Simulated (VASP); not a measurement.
# CaZn3 (Pm-3m) in VASP: a series of runs

The runs below take CaZn3 through single point, with r2SCAN.

Program: VASP 6.6.1. These are calculated values, not measurements. Logs are shortened: lines on timing, memory, paths and dates and some standing lists are left out, and cuts for length are marked.

### 1 The cell of the first run

The structure is cubic, space group Pm-3m (No. 221). Conventional cell: a = 4.296 Å, b = 4.296 Å, c = 4.296 Å, α = 90.00°, β = 90.00°, γ = 90.00°. Ca (site symmetry m-3m) has 12 Zn at 3.04 Å within 4.0 Å. Within 4.0 Å of Zn (site symmetry 4/mmm) lie 4 Ca at 3.04 Å and 8 Zn at 3.04 Å.

### 2 Single point, r2SCAN

The input, POSCAR:

```
CaZn3
1.0
    4.2959564527      0.0000000000      0.0000000000
    0.0000000000      4.2959564527      0.0000000000
    0.0000000000      0.0000000000      4.2959564527
Ca Zn
1 3
Direct
    0.0000000000      0.0000000000      0.0000000000
    0.5000000000      0.5000000000      0.0000000000
    0.5000000000      0.0000000000      0.5000000000
    0.0000000000      0.5000000000      0.5000000000
```

The input, INCAR.step1:

```
SYSTEM = CaZn3
PREC = Accurate
ENCUT = 520
ISMEAR = 0
SIGMA = 0.15
LREAL = .FALSE.
LASPH = .TRUE.
NELM = 80
NBANDS = 31
GGA = PE
ALGO = Normal
EDIFF = 1E-4
LWAVE = .TRUE.
LCHARG = .FALSE.
```

The input, INCAR.step2:

```
SYSTEM = CaZn3
PREC = Accurate
ENCUT = 520
EDIFF = 1E-7
ISMEAR = 0
SIGMA = 0.15
LREAL = .FALSE.
LASPH = .TRUE.
NELM = 80
ALGO = Normal
ISIF = 2
LWAVE = .FALSE.
LCHARG = .FALSE.
METAGGA = R2SCAN
LMIXTAU = .TRUE.
NBANDS = 31
ISTART = 1
```

The input, KPOINTS:

```
regular mesh
0
G
  5 5 5
  0 0 0
```

Potentials or basis: VASP PAW PBE potentials, release 64 (Ca_sv, Zn).

Run with:

```console
$ cat potpaw_PBE.64/Ca_sv/POTCAR potpaw_PBE.64/Zn/POTCAR > POTCAR
$ cp INCAR.step1 INCAR
$ mpirun -np 1 vasp_std > vasp.out
$ cp INCAR.step2 INCAR
$ mpirun -np 1 vasp_std > vasp.out
```

OUTCAR:

```text
SYSTEM = CaZn3
   PREC = Accurate
   ENCUT = 520
   EDIFF = 1E-7
   ISMEAR = 0
   LREAL = .FALSE.
   LASPH = .TRUE.
   NELM = 80
   ISIF = 2
   METAGGA = R2SCAN
   ISTART = 1

 ion  position               nearest neighbor table
   1  0.000  0.000  0.000-   2 3.04   3 3.04   4 3.04   3 3.04   4 3.04   2 3.04   4 3.04   4 3.04
                             2 3.04   3 3.04   3 3.04   2 3.04
   2  0.500  0.500  0.000-   1 3.04   3 3.04   4 3.04   3 3.04   4 3.04   1 3.04   3 3.04   3 3.04
                             1 3.04   4 3.04   4 3.04   1 3.04
   3  0.500  0.000  0.500-   1 3.04   2 3.04   4 3.04   1 3.04   2 3.04   2 3.04   4 3.04   2 3.04
                             1 3.04   4 3.04   1 3.04   4 3.04
   4  0.000  0.500  0.500-   1 3.04   2 3.04   3 3.04   1 3.04   2 3.04   1 3.04   3 3.04   1 3.04
                             2 3.04   3 3.04   2 3.04   3 3.04

  LATTYP: Found a simple cubic cell.
 ALAT       =     4.2959564527

  Lattice vectors:

 A1 = (   4.2959564527,   0.0000000000,   0.0000000000)
 A2 = (   0.0000000000,   4.2959564527,   0.0000000000)
 A3 = (   0.0000000000,   0.0000000000,   4.2959564527)

Analysis of symmetry for initial positions (statically):
=====================================================================
 Subroutine PRICEL returns:
 Original cell was already a primitive cell.

 Routine SETGRP: Setting up the symmetry group for a
 simple cubic supercell.

 Subroutine GETGRP returns: Found 48 space group operations
 (whereof 48 operations were pure point group operations)
 out of a pool of 48 trial point group operations.

The static configuration has the point symmetry O_h .

Analysis of symmetry for dynamics (positions and initial velocities):
=====================================================================
 Subroutine PRICEL returns:
 Original cell was already a primitive cell.

 Routine SETGRP: Setting up the symmetry group for a
 simple cubic supercell.

 Subroutine GETGRP returns: Found 48 space group operations
 (whereof 48 operations were pure point group operations)
 out of a pool of 48 trial point group operations.

The dynamic configuration has the point symmetry O_h .

 Subroutine INISYM returns: Found 48 space group operations
 (whereof 48 operations are pure point group operations),
 and found     1 'primitive' translations

----------------------------------------------------------------------------------------

                                     Primitive cell

  volume of cell :      79.2829

  direct lattice vectors                    reciprocal lattice vectors
     4.295956453  0.000000000  0.000000000     0.232777034  0.000000000  0.000000000
     0.000000000  4.295956453  0.000000000     0.000000000  0.232777034  0.000000000
     0.000000000  0.000000000  4.295956453     0.000000000  0.000000000  0.232777034

  length of vectors
     4.295956453  4.295956453  4.295956453     0.232777034  0.232777034  0.232777034

  position of ions in fractional coordinates (direct lattice)
     0.000000000  0.000000000  0.000000000
     0.500000000  0.500000000  0.000000000
     0.500000000  0.000000000  0.500000000
     0.000000000  0.500000000  0.500000000

  ion indices of the primitive-cell ions
   primitive index   ion index
                 1           1
                 2           2
                 3           3
                 4           4

----------------------------------------------------------------------------------------

 KPOINTS: regular mesh

Automatic generation of k-mesh.
 Grid dimensions read from file:
 generate k-points for:    5    5    5

 Generating k-lattice:

  Cartesian coordinates                     Fractional coordinates (reciprocal lattice)
     0.046555407  0.000000000  0.000000000     0.200000000  0.000000000  0.000000000
     0.000000000  0.046555407  0.000000000     0.000000000  0.200000000  0.000000000
     0.000000000  0.000000000  0.046555407     0.000000000  0.000000000  0.200000000

  Length of vectors
     0.046555407  0.046555407  0.046555407

  Shift w.r.t. Gamma in fractional coordinates (k-lattice)
     0.000000000  0.000000000  0.000000000

 Subroutine IBZKPT returns following result:
 ===========================================

 Found     10 irreducible k-points:

 Following reciprocal coordinates:
            Coordinates               Weight
  0.000000  0.000000  0.000000      1.000000
  0.200000  0.000000  0.000000      6.000000
  0.400000  0.000000  0.000000      6.000000
  0.200000  0.200000  0.000000     12.000000
  0.400000  0.200000  0.000000     24.000000
  0.400000  0.400000  0.000000     12.000000
  0.200000  0.200000  0.200000      8.000000
  0.400000  0.200000  0.200000     24.000000
  0.400000  0.400000  0.200000     24.000000
  0.400000  0.400000  0.400000      8.000000
   k-points           NKPTS =     10   k-points in BZ     NKDIM =     10   number of bands    NBANDS=     31
   number of dos      NEDOS =    301   number of ions     NIONS =      4
   total plane-waves  NPLWV =  32768
   dimension x,y,z NGX =    32 NGY =   32 NGZ =   32
   dimension x,y,z NGXF=    64 NGYF=   64 NGZF=   64
   ions per type =               1   3
   NGX,Y,Z   is equivalent  to a cutoff of  12.38, 12.38, 12.38 a.u.
   NGXF,Y,Z  is equivalent  to a cutoff of  24.77, 24.77, 24.77 a.u.
 SYSTEM =  CaZn3
   PREC   = accura    normal or accurate (medium, high low for compatibility)
   ISTART =      1    job   : 0-new  1-cont  2-samecut
   ICHARG =      0    charge: 1-file 2-atom 10-const
   ISPIN  =      1    spin polarized calculation?
   LNONCOLLINEAR =      F non collinear calculations
   LSORBIT =      F    spin-orbit coupling
   LASPH  =      T    aspherical Exc in radial PAW
   ENCUT  =  520.0 eV  38.22 Ry    6.18 a.u.   7.99  7.99  7.99*2*pi/ulx,y,z
   NELM   =     80;   NELMIN=  2; NELMDL=  0     # of ELM steps
   EDIFF  = 0.1E-06   stopping-criterion for ELM
   LREAL  =      F    real-space projection
   EDIFFG = 0.1E-05   stopping-criterion for IOM
   NSW    =      0    number of steps for IOM
   IBRION =     -1    ionic relax: 0-MD 1-quasi-New 2-CG
   NFREE  =      0    steps in history (QN), initial steepest desc. (CG)
   ISIF   =      2    stress and relaxation
   ISYM   =      2    0-nonsym 1-usesym 2-fastsym
   POTIM  = 0.5000    time-step for ionic-motion
   TEBEG  =    0.0;   TEEND  =   0.0 temperature during run
   PSTRESS=    0.0 pullay stress
   NELECT =      46.0000    total number of electrons
   NUPDOWN=      -1.0000    fix difference up-down
   EMIN   =  10.00;   EMAX   =-10.00  energy-range for DOS
   EFERMI =   0.00;   METHOD = LEGACY
   ISMEAR =     0;   SIGMA  =   0.15  broadening in eV -4-tet -1-fermi 0-gaus
   EFERMI_NEDOS =   21; number of points for ismear=-14 and -15
   IALGO  =     38    algorithm
   IMIX   =      4    mixing-type and parameters
     AMIX     =   0.40;   BMIX     =  1.00
     AMIX_MAG =   1.60;   BMIX_MAG =  1.00
  volume/ion in A,a.u.               =      19.82       133.76
  Fermi-wavevector in a.u.,A,eV,Ry     =   1.365424  2.580277 25.366471  1.864383
  Thomas-Fermi vector in A             =   2.491654
   LORBIT       =      0    0 simple, 1 ext, 2 COOP (PROOUT), +10 PAW based schemes
   METAGGA = R2SCAN    functional components
   LHFCALC =     F    Hartree Fock is set to
   AEXX    =    0.0000 exact exchange contribution
   IVDW    =     0    specifies the selected vdW correction
   LEPSILON=     F    determine dielectric tensor
   LRPA    =     F    only Hartree local field effects (RPA)
 non-spin polarized calculation
 Gauss-broadening in eV      SIGMA  =   0.15
  energy-cutoff  :      520.00
  volume of cell :       79.28
 maximum number of plane-waves:      2158
 NGX is ok and might be reduce to    32
   NGX = 15   NGY = 15   NGZ = 15

 number of electron      46.0000092 magnetization

 Free energy of the ion-electron system (eV)
  ---------------------------------------------------
  ext. energy  EPLUGINS =         0.00000000
  ---------------------------------------------------
  free energy    TOTEN  =       -33.93923990 eV

  energy without entropy =      -33.91218174  energy(sigma->0) =      -33.92571082

 E-fermi :   2.5993     XC(G=0): -11.1401

 val. band max:        2.5199922087   @ k =   0.4000   0.4000   0.4000
 cond. band min:       2.6658538161   @ k =   0.4000   0.2000   0.2000
 fundamental gap:      0.1458616075
 Fermi energy:         2.5993233049

 k-point     1 :       0.0000    0.0000    0.0000
  band No.  band energies     occupation
      1     -39.9069      2.00000
      2     -20.0926      2.00000
      3     -20.0926      2.00000
      4     -20.0926      2.00000
      5      -5.8598      2.00000
      6      -5.2121      2.00000
[... 23 lines left out ...]
     30       8.7617      0.00000
     31       8.7617      0.00000

 k-point     2 :       0.2000    0.0000    0.0000
  band No.  band energies     occupation
      1     -39.9062      2.00000
      2     -20.1099      2.00000
      3     -20.0918      2.00000
      4     -20.0918      2.00000
      5      -5.5130      2.00000
      6      -5.1875      2.00000
[... 23 lines left out ...]
     30       8.4817      0.00000
     31       9.6974      0.00000

 k-point     3 :       0.4000    0.0000    0.0000
  band No.  band energies     occupation
      1     -39.9052      2.00000
      2     -20.1375      2.00000
      3     -20.0906      2.00000
      4     -20.0906      2.00000
      5      -5.1488      2.00000
      6      -5.1404      2.00000
[... 23 lines left out ...]
     30       8.0068      0.00000
     31       9.2311      0.00000

 k-point     4 :       0.2000    0.2000    0.0000
  band No.  band energies     occupation
      1     -39.9056      2.00000
      2     -20.1097      2.00000
      3     -20.1070      2.00000
      4     -20.0910      2.00000
      5      -5.2607      2.00000
      6      -5.1585      2.00000
[... 159 lines left out ...]
     30       7.7568      0.00000
     31       9.4352      0.00000

 k-point     9 :       0.4000    0.4000    0.2000
  band No.  band energies     occupation
      1     -39.9031      2.00000
      2     -20.1287      2.00000
      3     -20.1276      2.00000
      4     -20.1020      2.00000
      5      -5.1426      2.00000
      6      -5.0879      2.00000
[... 23 lines left out ...]
     30       8.6078      0.00000
     31       8.7836      0.00000

 k-point    10 :       0.4000    0.4000    0.4000
  band No.  band energies     occupation
      1     -39.9022      2.00000
      2     -20.1249      2.00000
      3     -20.1235      2.00000
      4     -20.1235      2.00000
      5      -5.2002      2.00000
      6      -5.1708      2.00000
[... 23 lines left out ...]
     30       8.8167      0.00000
     31       8.8167      0.00000

------------------------ aborting loop because EDIFF is reached ----------------------------------------

  FORCE on cell =-STRESS in cart. coord.  units (eV):
  Direction    XX          YY          ZZ          XY          YZ          ZX
  --------------------------------------------------------------------------------------
  -------------------------------------------------------------------------------------
  Total       -0.2068241     -0.2068241     -0.2068241     -0.0000000     -0.0000000      0.0000000
  in kB       -4.1795748     -4.1795748     -4.1795748     -0.0000000     -0.0000000      0.0000000
  external PRESSURE =      -4.1795748 kB  Pullay stress =       0.0000000 kB

 VOLUME and BASIS-vectors are now :
 -----------------------------------------------------------------------------
  energy-cutoff  :      520.00
  volume of cell :       79.28
      direct lattice vectors                 reciprocal lattice vectors
     4.295956453  0.000000000  0.000000000     0.232777034  0.000000000  0.000000000
     0.000000000  4.295956453  0.000000000     0.000000000  0.232777034  0.000000000
     0.000000000  0.000000000  4.295956453     0.000000000  0.000000000  0.232777034

 POSITION                                       TOTAL-FORCE (eV/Angst)
 -----------------------------------------------------------------------------------
      0.00000      0.00000      0.00000         0.000000      0.000000      0.000000
      2.14798      2.14798      0.00000         0.000000      0.000000      0.000000
      2.14798      0.00000      2.14798         0.000000      0.000000      0.000000
      0.00000      2.14798      2.14798         0.000000      0.000000      0.000000
 -----------------------------------------------------------------------------------
    total drift:                                0.000000     -0.000000     -0.000000

  FREE ENERGIE OF THE ION-ELECTRON SYSTEM (eV)
  ---------------------------------------------------
  free  energy   TOTEN  =       -33.9392399041 eV

  energy  without entropy=      -33.9121817449  energy(sigma->0) =      -33.92571082
```

Run time: 3.1 min. Hardware: 1 thread of Intel Xeon 8259CL, shared host; peak memory 0.19 GiB.

Results:

```
Free energy            : -33.9392 eV
Pressure               : -0.4 GPa
Band gap on the k mesh : zero (bands 23 and 24 overlap by 1.22 eV)
```

Caveat: the PAW data sets were made with another functional, which shifts forces and pressure a little.

### 3 Single point, r2SCAN

This run uses another cell than the first one, of 20.36 Å³/atom.

The input, POSCAR:

```
CaZn3
1.0
    4.3348360000      0.0000000000      0.0000000000
    0.0000000000      4.3348360000      0.0000000000
    0.0000000000      0.0000000000      4.3348360000
Ca Zn
1 3
Direct
    0.0000000000      0.0000000000      0.0000000000
    0.5000000000      0.5000000000      0.0000000000
    0.5000000000      0.0000000000      0.5000000000
    0.0000000000      0.5000000000      0.5000000000
```

The input, INCAR.step1:

```
SYSTEM = CaZn3
PREC     = Accurate       ! precision mode
ENCUT    = 520            ! plane-wave cutoff, eV
ISMEAR   = 0              ! smearing method
SIGMA    = 0.15           ! smearing width, eV
LREAL    = .False.        ! projectors in reciprocal space
LASPH    = .True.         ! aspherical terms in the spheres
NELM     = 60             ! most SCF steps
NBANDS   = 31             ! bands
GGA      = PE             ! functional
ALGO     = Normal         ! electronic algorithm
EDIFF    = 1E-4           ! SCF threshold, eV
LWAVE    = .True.         ! write WAVECAR
LCHARG   = .False.        ! write CHGCAR
```

The input, INCAR.step2:

```
SYSTEM = CaZn3
PREC     = Accurate       ! precision mode
ENCUT    = 520            ! plane-wave cutoff, eV
EDIFF    = 1E-7           ! SCF threshold, eV
ISMEAR   = 0              ! smearing method
SIGMA    = 0.15           ! smearing width, eV
LREAL    = .False.        ! projectors in reciprocal space
LASPH    = .True.         ! aspherical terms in the spheres
NELM     = 60             ! most SCF steps
ALGO     = Normal         ! electronic algorithm
ISIF     = 2              ! what is computed and relaxed
LWAVE    = .False.        ! write WAVECAR
LCHARG   = .False.        ! write CHGCAR
METAGGA  = R2SCAN         ! meta-GGA
LMIXTAU  = .True.       
NBANDS   = 31             ! bands
ISTART   = 1
```

The input, KPOINTS:

```
Automatic mesh
0
Gamma
  5 5 5
  0 0 0
```

Potentials or basis: VASP PAW PBE potentials, release 64 (Ca_sv, Zn).

Run with:

```console
$ cat potpaw_PBE.64/Ca_sv/POTCAR potpaw_PBE.64/Zn/POTCAR > POTCAR
$ cp INCAR.step1 INCAR
$ mpirun -np 1 vasp_std > vasp.out
$ cp INCAR.step2 INCAR
$ mpirun -np 1 vasp_std > vasp.out
```

Run time: 2.6 min. Hardware: 1 thread of Intel Xeon 8259CL, shared host; peak memory 0.19 GiB.

The run converged. Its results:

| Quantity | Value |
| --- | --- |
| Free energy | -33.9254 eV |
| Pressure | -1.6 GPa |
| Band gap on the k mesh | zero (bands 23 and 24 overlap by 1.23 eV) |

Levels at points of the mesh, in eV from the Fermi level:
| k point | band 18 | band 19 | band 20 | band 21 | band 22 | band 23 | band 24 | band 25 | band 26 | band 27 |
| --- | --- | --- | --- | --- | --- | --- | --- | --- | --- | --- |
| (0.00, 0.00, 0.00) | -7.07 | -7.07 | -7.07 | -0.72 | -0.72 | 0.07 | 0.07 | 0.07 | 4.09 | 4.09 |

Caveat: the PAW data sets were made with another functional, which shifts forces and pressure a little.

(Continued in part 2 of 2.)
